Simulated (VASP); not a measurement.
A run of VASP 6.6.1:

The input INCAR:

```
PREC = Accurate
ENCUT = 520
EDIFF = 1E-6
ISMEAR = -1
SIGMA = 0.08
LREAL = F
LASPH = T
NELM = 100
ALGO = Fast
ISIF = 2
LWAVE = F
LCHARG = F
GGA = PE
NBANDS = 28
```

The input KPOINTS:

```
Automatic mesh
0
Gamma
  9 9 9
```

POSCAR

```
AgPt3
1.0
    3.8738247147      0.0000000000      0.0000000000
    0.0000000000      3.8738247147      0.0000000000
    0.0000000000      0.0000000000      3.8738247147
Ag Pt
1 3
Direct
    0.0000000000      0.0000000000      0.0000000000
    0.0000000000      0.5000000000      0.5000000000
    0.5000000000      0.0000000000      0.5000000000
    0.5000000000      0.5000000000      0.0000000000
```

Potentials or basis: VASP PAW PBE potentials, release 64 (Ag, Pt).

Launch:

```bash
$ cat potpaw_PBE.64/Ag/POTCAR potpaw_PBE.64/Pt/POTCAR > POTCAR
$ mpirun -np 1 vasp_std > vasp.out
```

Hardware: 1 thread of Intel(R) Xeon(R) Platinum 8488C (Sapphire Rapids), on a shared host.

Q: How long does it take, and how much memory?

A: It took 37 s on 1 thread of Intel(R) Xeon(R) Platinum 8488C (Sapphire Rapids), with other jobs on the host, peak memory 0.19 GiB. Counts: scf iterations 14, k points 35.
